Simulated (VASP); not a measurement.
# A VASP study of SbAs (LDA): structure first, properties next

What structure does SbAs take at this level, and what are its properties? The steps: relaxing cell and atoms (LDA), second relaxation, density, ELF and potential (LDA), band structure (LDA), density of states (LDA), independent-particle dielectric function (LDA), volume scan with LDA and fit for LDA. The start is a computed cell from the Materials Project.

Main program and level: VASP 6.6.1; LDA; plane waves and PAW (Sb, As).

Most raw output is cut from this account.

## Step 1: The starting structure

Before any relaxation, the start is as follows. Symmetry: R3m, No. 160, trigonal system. Conventional cell: a = 4.065 Å, b = 4.065 Å, c = 11.150 Å, α = 90.00°, β = 90.00°, γ = 120.00°. Sb has 6 As at 2.73 to 3.30 Å nearest. As has 6 Sb at 2.73 to 3.30 Å nearest. Farther neighbours are not listed.

As a file:

```xyz
2
Lattice="2.0327 1.1736 3.7166 -2.0327 1.1736 3.7166 0.0000 -2.3472 3.7166" Properties=species:S:1:pos:R:3 pbc="T T T"
Sb    0.0000    0.0000    2.5544
As    0.0000    0.0000    8.5954
```

## Step 2: Relaxing cell and atoms (LDA)

The start need not lie at this functional's minimum. ISIF = 3 frees volume, shape and positions, and EDIFFG sets the threshold on forces and stress at which the search stops. LDA, the lowest rung, knows the local density alone.

INCAR

```
SYSTEM = SbAs
PREC = Accurate
ENCUT = 400
EDIFF = 1E-06
NELM = 100
ISMEAR = 0
SIGMA = 0.05
LREAL = .FALSE.
ALGO = Normal
GGA = CA
NBANDS = 11
LORBIT = 11
LWAVE = .FALSE.
LCHARG = .FALSE.
KPAR = 2
IBRION = 2
NSW = 60
ISIF = 3
EDIFFG = -0.01
```

POSCAR

```
SbAs
1.0
    2.0327141219      1.1735880455      3.7165943000
   -2.0327141219      1.1735880455      3.7165943000
    0.0000000000     -2.3471760909      3.7165943000
Sb As
1 1
Direct
    0.2290984100      0.2290984100      0.2290984100
    0.7708995900      0.7708995900      0.7708995900
```

KPOINTS

```
Automatic mesh
0
Gamma
6 6 6
0 0 0
```

The projector-augmented-wave data sets are Sb and As (LDA family, release 64).

Command:

```sh
mpirun -np 2 vasp_std
```

The job ended after 52 s (2 MPI ranks of Intel Xeon Platinum 8488C (Sapphire Rapids), shared host; peak memory 0.3 GiB).

The k-mesh is coarse for a metal. The run keeps the 6 symmetry operations of its start, so it cannot find a distortion of lower symmetry.

Step by step:

```tsv
step	energy less that of the first step (eV)	largest force (eV/Å)	pressure (GPa)	volume (Å³)
1	0.0000	0.0122	-2.92	53.20
2	-0.0186	0.4727	1.81	49.54
3	-0.0244	0.3170	0.12	50.69
4	-0.0352	0.2087	0.15	50.17
5	-0.0442	0.0050	0.48	49.01
6	-0.0442	0.0099	0.44	49.10
7	-0.0441	0.0573	-0.58	49.74
8	-0.0447	0.0226	-0.05	49.40
9	-0.0449	0.0031	-0.02	49.40
10	-0.0449	0.0036	0.00	49.39
```

```tsv
conventional cell, symmetrised	before	after	change
a (Å)	4.065	4.031	-0.8 %
b (Å)	4.065	4.031	-0.8 %
c (Å)	11.150	10.530	-5.6 %
volume (Å³/atom)	26.60	24.70	-7.2 %
```

The atoms that moved most (Å, as changes of fractional coordinates times the final cell):

```tsv
atom	dx	dy	dz	length
Sb1	0.000	0.000	0.041	0.041
As2	0.000	0.000	-0.041	0.041
```

The relaxed structure:

```xyz
2
Lattice="2.0155 1.1636 3.5101 -2.0155 1.1636 3.5101 0.0000 -2.3272 3.5101" Properties=species:S:1:pos:R:3 pbc="T T T"
Sb    0.0000    0.0000    2.4538
As    0.0000    0.0000    8.0765
```

This step gave:

| Item | Value |
| --- | --- |
| electrons | 10 |
| bands | 11 |
| irreducible k-points | 32 |
| symmetry operations | 6 |
| free energy (TOTEN) | -10.26 eV |
| energy at zero smearing | -10.26 eV |
| Fermi energy | 6.952 eV |
| pressure | -0.004865 GPa |
| metallic | yes |
| SCF cycles over all ionic steps | 61 |

It ends with a largest force of 0.004 eV/Å and a pressure of 0.00 GPa.

## Step 3: Second relaxation

A relaxation keeps the plane waves of the cell it began with, so it is repeated from the new cell, on a basis made for it.

INCAR is that of step 2.

POSCAR

```
SbAs
1.0
    2.0154537534      1.1636227671      3.5101076447
   -2.0154537534      1.1636227671      3.5101076447
    0.0000000000     -2.3272455341      3.5101076447
Sb As
1 1
Direct
    0.2330207327      0.2330207327      0.2330207327
    0.7669772673      0.7669772673      0.7669772673
```

KPOINTS is that of step 2.

Command:

```sh
mpirun -np 2 vasp_std
```

It took 7.2 s on 2 MPI ranks; peak memory 0.27 GiB.

Little changed from the start: no atom moved by 0.005 Å and no cell edge by 0.1 %.

This step gave:

* pressure: -0.005282 GPa
* SCF cycles over all ionic steps: 12

It ends with a largest force of 0.003 eV/Å and a pressure of -0.01 GPa. The volume moved by under 0.01 %: the run met its threshold at the first step.

## Step 4: Density, ELF and potential (LDA)

A single point on the relaxed cell gives a clean self-consistent state, with density, ELF and potential written out.

INCAR, as its differences from that of step 3:

```diff
@@ -13,7 +13,5 @@
 LWAVE = .FALSE.
-LCHARG = .FALSE.
-KPAR = 2
-IBRION = 2
-NSW = 60
-ISIF = 3
-EDIFFG = -0.01
+LCHARG = .TRUE.
+ISIF = 2
+LELF = .TRUE.
+LVHAR = .TRUE.
```

POSCAR is that of step 3.

KPOINTS is that of step 3.

Command:

```sh
mpirun -np 2 vasp_std
```

Elapsed: 9.4 s, on 2 MPI ranks; peak memory 0.24 GiB; 18 s of CPU time.

Numbers from this step:

| Item | Value |
| --- | --- |
| SCF cycles | 12 |
| bands | 12 |
| pressure | -0.005496 GPa |

Valence electrons inside each PAW sphere by angular momentum. Sphere charges, by row:

```tsv
atom	s (e)	p (e)	d (e)	tot (e)
Sb1	1.234	1.123	0.051	2.408
As2	1.303	1.398	0.039	2.74
```

Electrostatic potential energy in the ac plane of the conventional cell at fractional y = 0.000, with atoms of Sb and As within 0.2 Å of it. With pseudopotentials it is smooth inside the atoms' cores, unlike the true potential.

Ten even steps from '0' (-67 eV) to '9' (3 eV), each cell a mean:
```
99999999999999
99999999999999
89999999999999
35789999999864
00279999998510
00058999998300
00379999998510
56899999999876
99999999999999
99999999999999
99999999999999
99999999999999
99999988999999
99999988899999
99999999999999
99999999999999
56799999999875
43489999999633
63379999998524
33689999999753
78999998999988
99999988899999
99999999999999
99999999999999
```
Columns run along a (4.0 Å; values clipped at the 3rd and 97th percentile), rows up along c (10.5 Å), edges of the conventional cell, whose origin can differ from the input's. Atoms in or near the plane, at fractional coordinates: Sb at (0.00, 0.77), As at (0.00, 0.23).

Valence density in the ac plane of the conventional cell at fractional y = 0.000, with atoms of Sb and As within 0.2 Å of it. It is the smooth field of the valence electrons, not physical close to the nuclei.

Ten even steps from '_' (-0.28 e/Å³) to '@' (0.57 e/Å³), each cell a mean:
```
------====++++++++======----
==========++++**++++========
++++++++++++******++++++++++
**####****++++++++++****####
--++####**++====++++**##**==
__--**##**++======++**##++..
==**####++==========**####++
####**++============++**####
++++++======++++========++++
==========++****++++========
----====++**####**++====----
----====++**######**++==----
----====++**####**++++==----
----====++++******++======--
==========++++++++++========
****++++==============++++**
@@@@%%**++==========++##%%@@
++%%@@%%++========++**@@@@**
..**@@%%**++======++##@@%%==
%%@@@@##**++++++++++**%%@@@@
####****++++++++++++****####
======++++++****++++++======
----======++++++++++======--
------====++++++++====------
```
Columns run along a (4.0 Å), rows up along c (10.5 Å), edges of the conventional cell, whose origin can differ from the input's. Atoms in or near the plane, at fractional coordinates: Sb at (0.00, 0.77), As at (0.00, 0.23).

ELF in the ac plane of the conventional cell at fractional y = 0.000, with atoms of Sb and As within 0.2 Å of it. It is the smooth field of the valence electrons, not physical close to the nuclei.

Values, 24 rows by 14 columns, each cell a mean:
```
0.05 0.06 0.08 0.14 0.23 0.34 0.42 0.44 0.39 0.30 0.19 0.11 0.07 0.05
0.20 0.19 0.20 0.25 0.36 0.48 0.55 0.57 0.53 0.43 0.31 0.23 0.19 0.19
0.51 0.49 0.47 0.45 0.49 0.55 0.59 0.60 0.58 0.53 0.47 0.45 0.48 0.50
0.71 0.71 0.69 0.64 0.57 0.53 0.51 0.51 0.52 0.54 0.60 0.67 0.70 0.71
0.71 0.74 0.77 0.74 0.62 0.46 0.35 0.32 0.38 0.52 0.68 0.76 0.76 0.72
0.68 0.75 0.80 0.78 0.63 0.38 0.20 0.16 0.25 0.48 0.71 0.80 0.79 0.72
0.83 0.85 0.86 0.79 0.56 0.29 0.13 0.10 0.18 0.39 0.68 0.83 0.86 0.84
0.88 0.86 0.79 0.61 0.37 0.23 0.19 0.19 0.20 0.27 0.47 0.70 0.83 0.87
0.67 0.59 0.45 0.31 0.27 0.33 0.42 0.45 0.39 0.30 0.27 0.37 0.51 0.63
0.21 0.18 0.15 0.19 0.34 0.51 0.63 0.65 0.59 0.44 0.26 0.17 0.16 0.19
0.05 0.06 0.10 0.22 0.43 0.60 0.71 0.73 0.68 0.54 0.33 0.16 0.08 0.05
0.03 0.05 0.11 0.26 0.46 0.63 0.73 0.75 0.70 0.57 0.37 0.19 0.08 0.04
0.04 0.06 0.12 0.26 0.46 0.62 0.71 0.73 0.68 0.57 0.38 0.19 0.09 0.05
0.07 0.08 0.12 0.25 0.44 0.60 0.68 0.70 0.66 0.54 0.35 0.18 0.10 0.07
0.30 0.25 0.21 0.23 0.36 0.51 0.62 0.64 0.58 0.45 0.29 0.21 0.22 0.27
0.73 0.67 0.54 0.36 0.28 0.32 0.40 0.42 0.37 0.29 0.30 0.43 0.60 0.70
0.88 0.87 0.81 0.64 0.38 0.21 0.16 0.16 0.18 0.26 0.49 0.73 0.84 0.87
0.74 0.79 0.83 0.78 0.55 0.28 0.13 0.10 0.18 0.38 0.67 0.82 0.82 0.77
0.58 0.70 0.80 0.79 0.62 0.39 0.24 0.20 0.28 0.48 0.71 0.81 0.77 0.64
0.70 0.75 0.78 0.73 0.61 0.49 0.42 0.41 0.44 0.53 0.67 0.76 0.77 0.73
0.65 0.65 0.62 0.58 0.55 0.56 0.57 0.58 0.57 0.55 0.55 0.60 0.64 0.65
0.35 0.34 0.34 0.38 0.48 0.58 0.64 0.66 0.62 0.54 0.43 0.35 0.34 0.34
0.10 0.11 0.14 0.22 0.36 0.50 0.58 0.61 0.55 0.45 0.30 0.18 0.12 0.11
0.03 0.04 0.07 0.13 0.23 0.34 0.42 0.43 0.39 0.30 0.18 0.10 0.05 0.04
```
Columns run along a (4.0 Å), rows up along c (10.5 Å), edges of the conventional cell, whose origin can differ from the input's. Atoms in or near the plane, at fractional coordinates: Sb at (0.00, 0.77), As at (0.00, 0.23).

In this run the pressure is -0.01 GPa, small enough to go on.

## Step 5: Band structure (LDA)

The mesh alone shows little of the dispersion and can miss band extrema, so KPOINTS_OPT adds a path through the symmetry points after the self-consistent cycle.

INCAR

```
SYSTEM = SbAs
PREC = Accurate
ENCUT = 400
EDIFF = 1E-06
NELM = 100
ISMEAR = 0
SIGMA = 0.05
LREAL = .FALSE.
ALGO = Normal
GGA = CA
NBANDS = 17
LORBIT = 11
LWAVE = .FALSE.
LCHARG = .FALSE.
KPAR = 2
```

POSCAR is that of step 4.

KPOINTS is that of step 4.

KPOINTS_OPT

```
Line mode
16
Line-mode
Reciprocal
  0.00000000   0.00000000   0.00000000 GAMMA
  0.50000000   0.00000000   0.00000000 L

  0.50000000   0.00000000   0.00000000 L
  0.50000000   0.23993095  -0.23993095 B1

  0.76006905   0.50000000   0.23993095 B
  0.50000000   0.50000000   0.50000000 Z

  0.50000000   0.50000000   0.50000000 Z
  0.00000000   0.00000000   0.00000000 GAMMA

  0.00000000   0.00000000   0.00000000 GAMMA
  0.36996547   0.00000000  -0.36996547 X

  0.63003453   0.36996547   0.00000000 Q
  0.50000000   0.50000000   0.00000000 F

  0.50000000   0.50000000   0.00000000 F
  0.63003453   0.63003453   0.23993095 P1

  0.63003453   0.63003453   0.23993095 P1
  0.50000000   0.50000000   0.50000000 Z

  0.50000000   0.00000000   0.00000000 L
  0.76006905   0.36996547   0.36996547 P
```

Command:

```sh
mpirun -np 2 vasp_std
```

The job ended after 33 s (2 MPI ranks; peak memory 0.32 GiB; 64 s of CPU time).

Spin-orbit coupling is off here; with elements this heavy it splits and shifts levels by tenths of an eV or more.

Numbers from this step:

| Property | Result |
| --- | --- |
| SCF cycles | 11 |
| bands | 17 |
| pressure | 9.97e-4 GPa |

Electronic bands along the path, in eV, zero at the Fermi level; # counts the bands kept:

```tsv
point	#1	#2	#3	#4	#5	#6	#7	#8
Γ	-5.20	-2.25	-2.01	-2.01	2.31	3.08	3.08	5.65
0.53 of the way	-7.81	-2.22	-2.16	-1.17	1.29	1.46	1.57	5.53
L	-10.27	-2.20	-2.07	-0.52	-0.20	0.44	0.62	8.20
0.47 of the way	-10.05	-4.50	-3.09	-1.61	0.38	2.84	3.67	6.85
B1	-9.49	-5.57	-5.40	-0.82	0.81	4.87	4.89	6.72
jump to B	-9.49	-5.57	-5.40	-0.82	0.81	4.87	4.89	6.72
0.53 of the way	-9.46	-4.45	-3.48	-0.40	0.28	3.27	4.07	6.39
Z	-9.74	-1.56	-1.56	-0.69	0.25	0.25	1.33	7.61
0.53 of the way	-7.42	-1.89	-1.89	-1.09	1.65	1.65	1.92	5.49
Γ	-5.20	-2.25	-2.01	-2.01	2.31	3.08	3.08	5.65
0.47 of the way	-7.79	-3.62	-1.53	-0.95	0.49	0.99	3.53	4.85
X	-9.57	-5.92	-3.53	-3.21	3.07	3.40	4.62	6.11
jump to Q	-9.57	-5.92	-3.53	-3.21	3.07	3.40	4.62	6.11
0.47 of the way	-8.89	-6.08	-3.96	-3.76	2.30	4.68	5.07	6.84
F	-8.55	-6.02	-4.13	-4.05	1.57	5.40	6.02	7.17
0.47 of the way	-8.76	-6.08	-3.94	-3.79	1.86	4.82	5.66	6.95
P1	-9.29	-5.97	-3.57	-2.99	2.59	3.51	5.09	6.26
0.47 of the way	-9.47	-4.61	-2.72	-1.74	1.92	2.12	4.33	6.05
Z	-9.74	-1.56	-1.56	-0.69	0.25	0.25	1.33	7.61
jump to L	-10.27	-2.20	-2.07	-0.52	-0.20	0.44	0.62	8.20
0.47 of the way	-10.02	-4.13	-2.78	-1.79	1.42	1.60	3.06	6.19
P	-9.29	-5.97	-3.57	-2.99	2.59	3.51	5.09	6.26
```

Of the projections kept (Sb, As), the largest for each band there; the rest of the weight can lie on other orbitals:

```tsv
point	#1	#2	#3	#4	#5	#6	#7	#8
Γ	Sb 0.51	As 0.62	As 0.62	As 0.62	Sb 0.62	Sb 0.63	Sb 0.63	Sb 0.65
L	Sb 0.82	As 0.61	As 0.65	Sb 0.55	Sb 0.60	Sb 0.53	Sb 0.62	As 0.59
B1	Sb 0.86	As 0.51	As 0.51	As 0.57	Sb 0.59	As 0.64	As 0.64	Sb 0.63
B	Sb 0.86	As 0.51	As 0.51	As 0.57	Sb 0.59	As 0.64	As 0.64	Sb 0.63
Z	Sb 0.65	As 0.69	As 0.69	Sb 0.53	Sb 0.71	Sb 0.71	As 0.52	As 0.54
Γ	Sb 0.51	As 0.62	As 0.62	As 0.62	Sb 0.62	Sb 0.63	Sb 0.63	Sb 0.65
```

There is no gap at this level.

## Step 6: Density of states (LDA)

A density of states needs more k-points than a total energy; ISMEAR = -5 takes tetrahedra, and LORBIT projects the states on the PAW spheres. The mesh is finer than in the run before.

INCAR, as its differences from that of step 5:

```diff
@@ -5,3 +5,3 @@
 NELM = 100
-ISMEAR = 0
+ISMEAR = -5
 SIGMA = 0.05
@@ -15 +15,2 @@
 KPAR = 2
+NEDOS = 2001
```

POSCAR is that of step 5.

KPOINTS

```
Automatic mesh
0
Gamma
9 9 9
0 0 0
```

Command:

```sh
mpirun -np 2 vasp_std
```

Wall time 25 s (2 MPI ranks); peak memory 0.32 GiB.

This mesh shows a gap, but another run on the same cell finds none, so it misses the points where the bands meet.

This step gave:

```yaml
irreducible_k_points: 85
free_energy_toten: -10.23 eV
fermi_energy: 6.821 eV
pressure: 0.1112 GPa
```

The density of states has structure finer than the step of the table below, so its rows give means over 1 eV, whole bins alone (the curve runs from -12.0 to 7.74 eV). Peaks (eV: height): total -9.2: 1.71, 1.1: 1.85, 2.3: 1.94, 6.1: 1.99; As p -2.1: 0.376, 2.3: 0.326, 3.3: 0.344, 3.9: 0.335; Sb p 1.1: 0.394, 2.3: 0.334, 3.3: 0.349, 3.9: 0.276; Sb s -11.4: 0.164, -9.2: 0.721; As s -11.3: 0.830, -9.2: 0.221.

States under -12.0 eV and over 7.7 eV are left out. Table of density of states by energy, zero at the valence-band top; means over each step; values in states/eV/cell:

```tsv
energy (eV)	total	As p	Sb p	Sb s	As s	Sb d
-11	0.540	0.00322	0.0129	0.0455	0.272	0.00159
-10	0.266	0.0130	0.00274	0.119	0.0218	1.8e-4
-9	1.07	0.0442	0.0150	0.443	0.155	0.00137
-8	0.429	0.0180	0.00831	0.154	0.0993	7.9e-4
-7	0.167	0.00733	0.00382	0.0570	0.0468	2.6e-4
-6	0.270	0.0378	0.0356	0.0256	0.0217	3.4e-4
-5	0.776	0.143	0.131	0.0122	0.00885	0.00279
-4	1.22	0.257	0.213	0.0161	0.0138	0.00665
-3	1.39	0.320	0.241	0.0252	0.0210	0.0108
-2	1.30	0.320	0.225	0.0378	0.0244	0.0128
-1	1.02	0.207	0.192	0.0617	0.0364	0.0103
0	0.136	0.0242	0.0245	0.00791	0.00838	0.00183
1	1.27	0.210	0.266	0.0427	0.0562	0.0240
2	1.49	0.260	0.281	0.0424	0.0345	0.0436
3	1.18	0.248	0.240	0.0292	0.0190	0.0330
4	1.18	0.263	0.216	0.0196	0.0134	0.0429
5	1.28	0.227	0.201	0.0132	0.00995	0.0710
6	1.46	0.209	0.206	0.0107	0.00858	0.116
7	0.751	0.0599	0.0602	0.00276	0.00332	0.0983
```

Force by atom:

```tsv
atom	x (eV/Å)	y (eV/Å)	z (eV/Å)	size
Sb1	0.0000	0.0000	0.0770	0.0770
As2	0.0000	0.0000	-0.0770	0.0770
```

## Step 7: Independent-particle dielectric function (LDA)

LOPTICS sums transitions from filled to empty bands. NBANDS is raised for it.

INCAR

```
SYSTEM = SbAs
PREC = Accurate
ENCUT = 400
EDIFF = 1E-06
NELM = 100
ISMEAR = 0
SIGMA = 0.05
LREAL = .FALSE.
ALGO = Normal
GGA = CA
NBANDS = 21
LORBIT = 11
LWAVE = .FALSE.
LCHARG = .FALSE.
KPAR = 2
LOPTICS = .TRUE.
NEDOS = 1500
CSHIFT = 0.1
```

POSCAR is that of step 6.

KPOINTS is that of step 6.

Command:

```sh
mpirun -np 2 vasp_std
```

Run time: 30 s. Hardware: 2 MPI ranks; peak memory 0.41 GiB; 59 s of CPU time.

With so small a gap the low-energy part of the spectrum hangs on the few k-points near the gap and is not converged. These are independent-particle spectra without excitons or local fields, and fine structure depends on the mesh and on CSHIFT.

This step gave:

```
bands        : 21
Fermi energy : 6.879 eV
pressure     : 0.1066 GPa
```

The imaginary dielectric function has structure finer than the step of the table below, so its rows give means over 1 eV, whole bins alone (the curve runs from 0 to 25.0 eV). Peaks (eV: height): xx 1.0: 132; zz 1.0: 50.1, 1.9: 70.6.

Imaginary dielectric function against photon energy; means over each step:

```tsv
photon energy (eV)	xx	zz
1	68.8	35.8
2	38.7	53.2
3	11.7	19.0
4	6.74	6.83
5	5.80	5.71
6	5.41	4.69
7	3.09	3.90
8	2.94	3.16
9	1.57	1.84
10	1.14	1.22
11	0.840	0.930
12	0.600	0.733
13	0.460	0.497
14	0.426	0.480
15	0.311	0.334
16	0.239	0.264
17	0.208	0.191
18	0.137	0.135
19	0.0988	0.113
20	0.0853	0.0890
21	0.0635	0.0747
22	0.0486	0.0474
23	0.0305	0.0262
24	0.0146	0.0145
```

The real dielectric function by photon energy:

```tsv
photon energy (eV)	xx	zz
0.0	67.3	52.6
0.5	83.3	63.2
1.0	36.8	42.1
1.5	-10.1	31.1
2.0	-15.2	-0.0438
2.5	-14.2	-11.3
3.0	-13.4	-20.7
3.5	-5.77	-10.3
4.0	-5.56	-7.79
4.5	-4.14	-5.08
5.0	-1.81	-3.36
5.5	-2.15	-3.40
6.0	-5.17	-4.13
6.5	-3.53	-2.68
7.0	-2.18	-1.57
7.5	-2.39	-3.15
8.0	-3.02	-3.10
8.5	-3.01	-3.15
9.0	-2.07	-2.70
9.5	-1.99	-2.27
10.0	-1.80	-1.88
10.5	-1.32	-1.46
11.0	-1.39	-1.70
11.5	-1.09	-1.11
12.0	-0.795	-1.05
12.5	-0.808	-0.959
13.0	-0.650	-0.750
13.5	-0.407	-0.538
14.0	-0.522	-0.642
14.5	-0.385	-0.529
15.0	-0.143	-0.276
15.5	-0.275	-0.356
16.0	-0.116	-0.223
16.5	-0.0387	-0.184
17.0	-0.0438	-0.115
17.5	0.0321	-0.0367
18.0	0.0864	0.0224
18.5	0.133	0.0876
19.0	0.202	0.153
19.5	0.233	0.169
20.0	0.276	0.228
20.5	0.306	0.258
21.0	0.335	0.282
21.5	0.374	0.317
22.0	0.404	0.351
22.5	0.423	0.380
23.0	0.451	0.414
23.5	0.475	0.442
24.0	0.504	0.469
24.5	0.529	0.496
```

Force by atom:

```tsv
atom	x (eV/Å)	y (eV/Å)	z (eV/Å)	size
Sb1	0.0000	0.0000	0.0780	0.0780
As2	0.0000	0.0000	-0.0780	0.0780
```

## Step 8: Volume scan with LDA, volume scale 0.94

An equation of state needs energies on both sides of the minimum, all on one mesh and cutoff.

INCAR, as its differences from that of step 7:

```diff
@@ -10,3 +10,3 @@
 GGA = CA
-NBANDS = 21
+NBANDS = 11
 LORBIT = 11
@@ -15,4 +15,2 @@
 KPAR = 2
-LOPTICS = .TRUE.
-NEDOS = 1500
-CSHIFT = 0.1
+ISIF = 2
```

POSCAR

```
SbAs
1.0
    1.9743104996      1.1398686984      3.4384526888
   -1.9743104996      1.1398686984      3.4384526888
    0.0000000000     -2.2797373968      3.4384526888
Sb As
1 1
Direct
    0.2330207327      0.2330207327      0.2330207327
    0.7669772673      0.7669772673      0.7669772673
```

KPOINTS

```
Automatic mesh
0
Gamma
6 6 6
0 0 0
```

Command:

```sh
mpirun -np 2 vasp_std
```

Elapsed: 7.4 s, on 2 MPI ranks; peak memory 0.26 GiB.

The scan keeps the cell's shape and the fractional positions fixed.

This step gave:

| Property | Result |
| --- | --- |
| SCF cycles | 12 |
| bands | 11 |
| irreducible k-points | 32 |
| free energy (TOTEN) | -10.21 eV |
| energy at zero smearing | -10.21 eV |
| Fermi energy | 7.910 eV |
| pressure | 5.269 GPa |

Force by atom:

```tsv
atom	x (eV/Å)	y (eV/Å)	z (eV/Å)	size
Sb1	0.000	0.000	0.355	0.355
As2	0.000	0.000	-0.355	0.355
```

The pressure here is 5.27 GPa.

(Part 1 of 2 ends here.)

[Lines on the potential files, build, host, timing and source positions are cut from VASP's logs without a mark.]

[Logs are printed without paths, hosts, clocks, repeated set-up lines and the standing remarks that a program may print on its own settings, such as how far it seeks lower states.]

[Hosts, paths, dates, database ids (printed as entryN), source tags and the programs' standing remarks are cut or masked in the printed files.]

[A measured line is paired with the nearest computed mode of its activity, which favours agreement.]

[In band tables of VASP the shares of atoms and orbitals are scaled to a sum of 1 inside the atoms' spheres.]
